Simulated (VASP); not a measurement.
# Ta2O5 (P1) in VASP: a series of runs

Runs on Ta2O5. Level: PBEsol. Tasks: single point.

All numbers are computed with VASP 6.6.1; they aren't measurements. Logs are shortened: lines on timing, memory, paths and dates and some standing lists are left out, and cuts for length are marked.

### Step 1. The cell of the first run

The typed cell holds 7 atoms: a = 3.901 Å, b = 3.901 Å, c = 5.749 Å, α = 110.49°, β = 110.49°, γ = 81.18°.

### Step 2. Single point, PBEsol

Contents of INCAR:

```
PREC = Accurate ; ENCUT = 520
EDIFF = 1E-7 ; ISMEAR = 0
SIGMA = 0.05 ; LREAL = False
LASPH = True ; NELM = 100
ALGO = Normal ; ISIF = 2
LWAVE = False ; LCHARG = False
GGA = PS ; NBANDS = 35
```

Contents of KPOINTS:

```
Automatic mesh
0
Gamma
  8 8 6
```

Contents of POSCAR:

```
Ta2O5
1.0
    2.9621467559     -2.5380406594      0.0166874682
    2.9621467559      2.5380406594      0.0166874682
   -2.6788125954      0.0000000000      5.0872750641
Ta O
2 5
Direct
    0.2312115468      0.1509661098      0.2922341406
    0.8490338902      0.7687884532      0.7077658594
    0.6237198152      0.2146885106      0.6715957448
    0.2318021659      0.1024776219      0.9764267676
    0.2629277601      0.7181323315      0.5201124699
    0.8785824697      0.7492579257      0.0637981722
    0.7663715810      0.3573402764      0.3686291950
```

Potentials or basis: VASP PAW PBE potentials, release 64 (Ta_pv, O).

Launch:

```sh
> cat potpaw_PBE.64/Ta_pv/POTCAR potpaw_PBE.64/O/POTCAR > POTCAR
> mpirun -np 1 vasp_std > vasp.out
```

OUTCAR:

```text
PREC = Accurate
   ENCUT = 520
   EDIFF = 1E-7
   ISMEAR = 0
   LREAL = False
   LASPH = True
   NELM = 100
   ISIF = 2
   GGA = PS

 ion  position               nearest neighbor table
   1  0.231  0.151  0.292-   4 1.76   7 2.00   6 2.01   3 2.14   5 2.14   7 2.20   5 2.44   2 3.07
                             2 3.32   2 3.33   2 3.33
   2  0.849  0.769  0.708-   3 1.87   4 1.97   7 2.00   6 2.04   5 2.17   5 2.19   3 2.37   1 3.07
                             1 3.32   1 3.33   1 3.33
   3  0.624  0.215  0.672-   2 1.87   1 2.14   2 2.37
   4  0.232  0.102  0.976-   1 1.76   2 1.97
   5  0.263  0.718  0.520-   1 2.14   2 2.17   2 2.19   1 2.44
   6  0.879  0.749  0.064-   1 2.01   2 2.04
   7  0.766  0.357  0.369-   1 2.00   2 2.00   1 2.20

  LATTYP: Found a base centered monoclinic cell.
 ALAT       =     5.9243875211
 B/A-ratio  =     0.8568111557
 C/A-ratio  =     0.9704749920
 COS(beta)  =    -0.4609313626

  Lattice vectors:

 A1 = (   2.9621467559,  -2.5380406594,   0.0166874682)
 A2 = (   2.9621467559,   2.5380406594,   0.0166874682)
 A3 = (  -2.6788125954,   0.0000000000,   5.0872750641)

Analysis of symmetry for initial positions (statically):
=====================================================================
 Subroutine PRICEL returns:
 Original cell was already a primitive cell.

 Routine SETGRP: Setting up the symmetry group for a
 base centered monoclinic supercell.

 Subroutine GETGRP returns: Found  1 space group operations
 (whereof  1 operations were pure point group operations)
 out of a pool of  4 trial point group operations.

The static configuration has the point symmetry C_1 .

Analysis of symmetry for dynamics (positions and initial velocities):
=====================================================================
 Subroutine PRICEL returns:
 Original cell was already a primitive cell.

 Routine SETGRP: Setting up the symmetry group for a
 base centered monoclinic supercell.

 Subroutine GETGRP returns: Found  1 space group operations
 (whereof  1 operations were pure point group operations)
 out of a pool of  4 trial point group operations.

The dynamic configuration has the point symmetry C_1 .

 Subroutine INISYM returns: Found  1 space group operations
 (whereof  1 operations are pure point group operations),
 and found     1 'primitive' translations

----------------------------------------------------------------------------------------

                                     Primitive cell

  volume of cell :      76.7197

  direct lattice vectors                    reciprocal lattice vectors
     2.962146756 -2.538040659  0.016687468     0.168297248 -0.197002360  0.088620486
     2.962146756  2.538040659  0.016687468     0.168297248  0.197002360  0.088620486
    -2.678812595  0.000000000  5.087275064    -0.001104110  0.000000000  0.195987495

  length of vectors
     3.900800208  3.900800208  5.749469932     0.273838427  0.273838427  0.195990605

  position of ions in fractional coordinates (direct lattice)
     0.231211547  0.150966110  0.292234141
     0.849033890  0.768788453  0.707765859
     0.623719815  0.214688511  0.671595745
     0.231802166  0.102477622  0.976426768
     0.262927760  0.718132332  0.520112470
     0.878582470  0.749257926  0.063798172
     0.766371581  0.357340276  0.368629195

  ion indices of the primitive-cell ions
   primitive index   ion index
                 1           1
                 2           2
                 3           3
                 4           4
                 5           5
                 6           6
                 7           7

----------------------------------------------------------------------------------------

 KPOINTS: Automatic mesh

Automatic generation of k-mesh.
 Grid dimensions read from file:
 generate k-points for:    8    8    6

 Generating k-lattice:

  Cartesian coordinates                     Fractional coordinates (reciprocal lattice)
     0.021037156 -0.024625295  0.011077561     0.125000000  0.000000000 -0.000000000
     0.021037156  0.024625295  0.011077561     0.000000000  0.125000000 -0.000000000
    -0.000184018  0.000000000  0.032664583     0.000000000  0.000000000  0.166666667

  Length of vectors
     0.034229803  0.034229803  0.032665101

  Shift w.r.t. Gamma in fractional coordinates (k-lattice)
     0.000000000  0.000000000  0.000000000

 Subroutine IBZKPT returns following result:
 ===========================================

 Found    196 irreducible k-points:

 Following reciprocal coordinates:
            Coordinates               Weight
  0.000000  0.000000  0.000000      1.000000
  0.125000  0.000000  0.000000      2.000000
 -0.000000 -0.125000  0.000000      2.000000
  0.250000  0.000000  0.000000      2.000000
 -0.000000 -0.250000  0.000000      2.000000
  0.375000  0.000000  0.000000      2.000000
[... 16 lines left out ...]
  0.375000  0.250000 -0.000000      2.000000
 -0.250000 -0.375000  0.000000      2.000000
[... 36 lines left out ...]
   IALGO  =     38    algorithm
   IMIX   =      4    mixing-type and parameters
     AMIX     =   0.40;   BMIX     =  1.00
     AMIX_MAG =   1.60;   BMIX_MAG =  1.00
  volume/ion in A,a.u.               =      10.96        73.96
  Fermi-wavevector in a.u.,A,eV,Ry     =   1.438049  2.717519 28.136643  2.067985
  Thomas-Fermi vector in A             =   2.557059
   LORBIT       =      0    0 simple, 1 ext, 2 COOP (PROOUT), +10 PAW based schemes
   GGA     = PS    functional components
   LHFCALC =     F    Hartree Fock is set to
   AEXX    =    0.0000 exact exchange contribution
   IVDW    =     0    specifies the selected vdW correction
   LEPSILON=     F    determine dielectric tensor
   LRPA    =     F    only Hartree local field effects (RPA)
 non-spin polarized calculation
 Gauss-broadening in eV      SIGMA  =   0.05
  energy-cutoff  :      520.00
  volume of cell :       76.72
 maximum number of plane-waves:      2084
 NGX is ok and might be reduce to    30
   NGX = 15   NGY = 15   NGZ = 21

 number of electron      51.9999997 magnetization

 Free energy of the ion-electron system (eV)
  ---------------------------------------------------
  ext. energy  EPLUGINS =         0.00000000
  ---------------------------------------------------
  free energy    TOTEN  =       -68.10347295 eV

  energy without entropy =      -68.10347295  energy(sigma->0) =      -68.10347295

 E-fermi :   3.5570     XC(G=0): -11.7852

 val. band max:        3.2678589265   @ k =   0.0000   0.0000   0.0000
 cond. band min:       5.4616972751   @ k =   0.0000   0.5000   0.0000
 fundamental gap:      2.1938383486
 Fermi energy:         3.5569935237

 k-point     1 :       0.0000    0.0000    0.0000
  band No.  band energies     occupation
      1     -31.7225      2.00000
      2     -31.4714      2.00000
      3     -31.2993      2.00000
      4     -31.2568      2.00000
      5     -31.2052      2.00000
      6     -31.0193      2.00000
[... 27 lines left out ...]
     34       9.7446      0.00000
     35      10.4731      0.00000

 k-point     2 :       0.1250    0.0000    0.0000
  band No.  band energies     occupation
      1     -31.7145      2.00000
      2     -31.4745      2.00000
      3     -31.3016      2.00000
      4     -31.2645      2.00000
      5     -31.2066      2.00000
      6     -31.0316      2.00000
[... 27 lines left out ...]
     34       9.9225      0.00000
     35      10.4202      0.00000

 k-point     3 :      -0.0000   -0.1250    0.0000
  band No.  band energies     occupation
      1     -31.7141      2.00000
      2     -31.4738      2.00000
      3     -31.3061      2.00000
      4     -31.2633      2.00000
      5     -31.2044      2.00000
      6     -31.0287      2.00000
[... 27 lines left out ...]
     34       9.8292      0.00000
     35      10.4399      0.00000
[... 723 lines left out ...]
 k-point    23 :       0.3750    0.2500   -0.0000
  band No.  band energies     occupation
      1     -31.6403      2.00000
      2     -31.5273      2.00000
      3     -31.3404      2.00000
      4     -31.2993      2.00000
      5     -31.2235      2.00000
      6     -31.0991      2.00000
[... 27 lines left out ...]
     34       9.7509      0.00000
     35      10.3369      0.00000

 k-point    24 :      -0.2500   -0.3750    0.0000
  band No.  band energies     occupation
      1     -31.6413      2.00000
      2     -31.5228      2.00000
      3     -31.3475      2.00000
      4     -31.2915      2.00000
      5     -31.2318      2.00000
      6     -31.0884      2.00000
[... 27 lines left out ...]
     34       9.7936      0.00000
     35      10.3318      0.00000

 [... further k-points ...]

------------------------ aborting loop because EDIFF is reached ----------------------------------------

  FORCE on cell =-STRESS in cart. coord.  units (eV):
  Direction    XX          YY          ZZ          XY          YZ          ZX
  --------------------------------------------------------------------------------------
  -------------------------------------------------------------------------------------
  Total        1.5760716      0.6262287      4.9676405      0.9470562     -0.2803184     -0.6621120
  in kB       32.9139305     13.0778623    103.7418433     19.7778712     -5.8540371    -13.8272329
  external PRESSURE =      49.9112120 kB  Pullay stress =       0.0000000 kB

 VOLUME and BASIS-vectors are now :
 -----------------------------------------------------------------------------
  energy-cutoff  :      520.00
  volume of cell :       76.72
      direct lattice vectors                 reciprocal lattice vectors
     2.962146756 -2.538040659  0.016687468     0.168297248 -0.197002360  0.088620486
     2.962146756  2.538040659  0.016687468     0.168297248  0.197002360  0.088620486
    -2.678812595  0.000000000  5.087275064    -0.001104110  0.000000000  0.195987495

 POSITION                                       TOTAL-FORCE (eV/Angst)
 -----------------------------------------------------------------------------------
      0.34923     -0.20367      1.49305        -2.591488      0.685748      3.625411
      2.89626     -0.20367      3.62760        -1.991837     -0.333295      1.556298
      0.68441     -1.03814      3.43058         0.479310      0.166673     -0.393436
     -1.62548     -0.32823      4.97293         2.440028     -0.295897     -2.987442
      1.51276      1.15533      2.66233        -0.081707     -0.061712     -0.029973
      4.65100     -0.32823      0.35172         1.302098      0.019856     -0.989103
      2.34111     -1.03814      1.89407         0.443597     -0.181374     -0.781755
 -----------------------------------------------------------------------------------
    total drift:                               -0.000483      0.000505     -0.000213

  FREE ENERGIE OF THE ION-ELECTRON SYSTEM (eV)
  ---------------------------------------------------
  free  energy   TOTEN  =       -68.1034729509 eV

  energy  without entropy=      -68.1034729509  energy(sigma->0) =      -68.10347295
```

Wall time 9.8 min (1 thread of Intel Xeon Platinum 8375C at 2.90GHz (Ice Lake), shared host); peak memory 0.5 GiB.

Results:

```
Free energy            : -68.1035 eV
Pressure               : 5.0 GPa
Largest force          : 4.509 eV/Å
Band gap on the k mesh : 2.19 eV (least direct gap 2.60 eV)
```

Forces on the atoms (eV/Å):
```
Ta  -2.591  0.686  3.625
Ta  -1.992 -0.333  1.556
O    0.479  0.167 -0.393
O    2.440 -0.296 -2.987
O   -0.082 -0.062 -0.030
O    1.302  0.020 -0.989
O    0.444 -0.181 -0.782
```

Levels at points of the mesh, in eV from the valence-band top:
| k point | band 23 | band 24 | band 25 | band 26 | band 27 | band 28 | band 29 | band 30 |
| --- | --- | --- | --- | --- | --- | --- | --- | --- |
| (0.00, 0.00, 0.00) | -1.79 | -1.23 | -0.97 | 0.00 | 3.32 | 3.82 | 4.21 | 4.73 |
| (0.50, 0.00, 0.00) | -1.66 | -0.93 | -0.81 | -0.58 | 2.50 | 3.98 | 4.40 | 4.84 |
| (0.00, 0.50, 0.00) | -1.38 | -0.83 | -0.55 | -0.41 | 2.19 | 3.62 | 4.13 | 4.80 |
| (0.50, 0.50, 0.00) | -1.41 | -1.01 | -0.23 | -0.09 | 2.90 | 3.03 | 4.10 | 4.79 |
| (0.00, 0.00, 0.50) | -1.66 | -1.12 | -0.80 | -0.57 | 3.64 | 4.03 | 4.44 | 4.91 |
| (0.50, 0.00, 0.50) | -1.71 | -1.12 | -0.98 | -0.66 | 3.22 | 4.05 | 4.21 | 4.94 |
| (0.00, 0.50, 0.50) | -1.65 | -1.02 | -0.80 | -0.25 | 3.13 | 3.42 | 4.31 | 4.77 |
| (0.50, 0.50, 0.50) | -1.29 | -0.92 | -0.51 | -0.02 | 2.80 | 3.44 | 3.69 | 4.61 |

Caveat: the cell differs from its parent crystal (all O atoms moved -0.150 Å, as atom 3 towards its neighbour atom 7 (O) at 2.260 Å); the cell stands under pressure; the PAW data sets were made with another functional, which shifts forces and pressure a little; spin-orbit coupling is left out, which moves the levels of the heavy elements.

### Step 3. Single point, PBEsol

Contents of INCAR:

```
SYSTEM = Ta2O5
ALGO = Normal
EDIFF = 1E-7
ENCUT = 520
GGA = PS
ISIF = 2
ISMEAR = 0
LASPH = .True.
LCHARG = .False.
LREAL = .False.
LWAVE = .False.
NBANDS = 35
NELM = 80
PREC = Accurate
SIGMA = 0.05
```

Contents of KPOINTS:

```
k-points
0
Gamma
  8 8 6
  0 0 0
```

Contents of POSCAR:

```
Ta2O5
1.0
    2.9621467559     -2.5380406594      0.0166874682
    2.9621467559      2.5380406594      0.0166874682
   -2.6788125954      0.0000000000      5.0872750641
Ta O
2 5
Direct
    0.2312115468      0.1509661098      0.2922341406
    0.8490338902      0.7687884532      0.7077658594
    0.6497621892      0.2407308846      0.6162864526
    0.2578445399      0.1285199959      0.9211174754
    0.2889701341      0.7441747055      0.4648031777
    0.9046248437      0.7753002997      0.0084888800
    0.7924139550      0.3833826504      0.3133199028
```

Potentials or basis: VASP PAW PBE potentials, release 64 (Ta_pv, O).

Launch:

```sh
> cat potpaw_PBE.64/Ta_pv/POTCAR potpaw_PBE.64/O/POTCAR > POTCAR
> mpirun -np 1 vasp_std > vasp.out
```

Wall time 8.1 min (1 thread of Intel Xeon Platinum 8488C (Sapphire Rapids), shared host); peak memory 0.5 GiB.

The run converged. Its results:

```
Free energy            : -66.9858 eV
Pressure               : 12.8 GPa
Largest force          : 10.105 eV/Å
Band gap on the k mesh : 2.12 eV (least direct gap 2.36 eV)
```

Forces on the atoms (eV/Å):
```
Ta   3.064 -0.330 -2.185
Ta   5.098  1.624 -8.572
O   -0.705 -0.436  1.477
O   -1.930 -0.103  1.195
O    0.003 -0.218  0.089
O   -4.850 -0.734  7.520
O   -0.679  0.197  0.476
```

Stress tensor (GPa, compression positive):
```
 7.53 -3.36 -4.75
-3.36  2.37  0.27
-4.75  0.27 28.52
```

Levels at points of the mesh, in eV from the valence-band top:
```
           k point  band 23  band 24  band 25  band 26  band 27  band 28  band 29  band 30
(0.00, 0.00, 0.00)    -1.72    -1.03    -0.89    -0.02     3.14     3.78     4.36     4.94
(0.50, 0.00, 0.00)    -1.29    -0.75    -0.42    -0.24     2.12     3.63     4.04     5.03
(0.00, 0.50, 0.00)    -1.64    -1.06    -0.64    -0.50     2.54     3.99     4.54     4.92
(0.50, 0.50, 0.00)    -1.29    -1.00    -0.24    -0.06     3.04     3.08     4.21     4.79
(0.00, 0.00, 0.50)    -1.29    -1.09    -0.72    -0.44     3.39     4.02     4.35     5.10
(0.50, 0.00, 0.50)    -1.43    -0.90    -0.48    -0.11     2.99     3.22     4.33     4.92
(0.00, 0.50, 0.50)    -1.70    -0.91    -0.82    -0.63     3.05     4.13     4.37     4.95
(0.50, 0.50, 0.50)    -1.01    -0.91    -0.42     0.00     2.81     3.53     3.90     4.81
```

Caveat: the cell differs from its parent crystal (all O atoms moved +0.263 Å, as atom 3 towards its neighbour atom 7 (O) at 2.260 Å); the cell stands under pressure; the PAW data sets were made with another functional, which shifts forces and pressure a little; spin-orbit coupling is left out, which moves the levels of the heavy elements.

### Step 4. Single point, PBEsol

Contents of INCAR:

```
SYSTEM = Ta2O5
  PREC = Accurate
  ENCUT = 520
  EDIFF = 1E-7
  ISMEAR = 0
  SIGMA = 0.05
  LREAL = .FALSE.
  LASPH = .TRUE.
  NELM = 100
  ALGO = Normal
  ISIF = 2
  LWAVE = .FALSE.
  LCHARG = .FALSE.
  GGA = PS
  NBANDS = 35
```

Contents of KPOINTS:

```
Automatic mesh
0
G
  8 8 6
  0 0 0
```

Contents of POSCAR:

```
Ta2O5
1.0
    2.9621467559     -2.5380406594      0.0166874682
    2.9621467559      2.5380406594      0.0166874682
   -2.6788125954      0.0000000000      5.0872750641
Ta O
2 5
Direct
    0.2312115468      0.1509661098      0.2922341406
    0.8490338902      0.7687884532      0.7077658594
    0.6473947007      0.2383633961      0.6213145700
    0.2554770514      0.1261525074      0.9261455928
    0.2866026456      0.7418072170      0.4698312951
    0.9022573552      0.7729328112      0.0135169974
    0.7900464665      0.3810151619      0.3183480202
```

Launch:

```sh
> cat potpaw_PBE.64/Ta_pv/POTCAR potpaw_PBE.64/O/POTCAR > POTCAR
> mpirun -np 1 vasp_std > vasp.out
```

It took 13 min on 1 thread of Intel Xeon 8259CL, shared host; peak memory 0.5 GiB.

Results (log left out):

| Item | Value |
| --- | --- |
| Free energy | -67.4394 eV |
| Pressure | 9.7 GPa |
| Largest force | 7.923 eV/Å |
| Band gap on the k mesh | 2.14 eV (least direct gap 2.43 eV) |

Forces on the atoms (eV/Å):
```
Ta   2.741 -0.339 -2.016
Ta   4.189  1.276 -6.602
O   -0.637 -0.348  1.238
O   -1.759 -0.050  1.165
O    0.051 -0.161  0.065
O   -3.963 -0.559  5.683
O   -0.622  0.182  0.467
```

Stress tensor (GPa, compression positive):
```
 5.90 -2.93 -3.36
-2.93  1.93  0.50
-3.36  0.50 21.20
```

Levels at points of the mesh, in eV from the valence-band top:
```csv
k point,band 23,band 24,band 25,band 26,band 27,band 28,band 29,band 30
"(0.00, 0.00, 0.00)",-1.74,-1.07,-0.91,0.00,3.21,3.80,4.32,4.94
"(0.50, 0.00, 0.00)",-1.30,-0.76,-0.45,-0.28,2.14,3.62,4.09,4.96
"(0.00, 0.50, 0.00)",-1.65,-1.01,-0.69,-0.53,2.54,4.00,4.52,4.93
"(0.50, 0.50, 0.00)",-1.33,-0.99,-0.22,-0.06,3.01,3.05,4.19,4.80
"(0.00, 0.00, 0.50)",-1.40,-1.09,-0.74,-0.47,3.47,4.04,4.41,5.06
"(0.50, 0.00, 0.50)",-1.49,-0.94,-0.57,-0.14,3.04,3.29,4.33,4.88
"(0.00, 0.50, 0.50)",-1.73,-0.95,-0.87,-0.66,3.12,4.12,4.33,4.93
"(0.50, 0.50, 0.50)",-1.03,-0.95,-0.44,0.00,2.81,3.51,3.83,4.77
```

Caveat: the cell differs from its parent crystal (all O atoms moved +0.225 Å, as atom 3 towards its neighbour atom 7 (O) at 2.260 Å); the cell stands under pressure; the PAW data sets were made with another functional, which shifts forces and pressure a little; spin-orbit coupling is left out, which moves the levels of the heavy elements.

### Step 5. Overview

```tsv
cell	gap on the mesh (eV)	pressure (GPa)	largest force (eV/Å)
as given, atomic positions A	2.19	5.0	4.51
as given, atomic positions B	2.12	12.8	10.10
as given, atomic positions C	2.14	9.7	7.92
```

Alike in all rows: task single point; level PBEsol; potentials or basis VASP PAW PBE potentials, release 64 (Ta_pv, O); no spin polarisation; k mesh 8 × 8 × 6; cutoff (eV) 520; smearing gaussian 0.05 eV.

Caveats: the cell stands under pressure; the PAW data sets were made with another functional, which shifts forces and pressure a little; spin-orbit coupling is left out, which moves the levels of the heavy elements.

Total energies depend on the potentials used, so only differences within one code and one set of settings carry meaning.
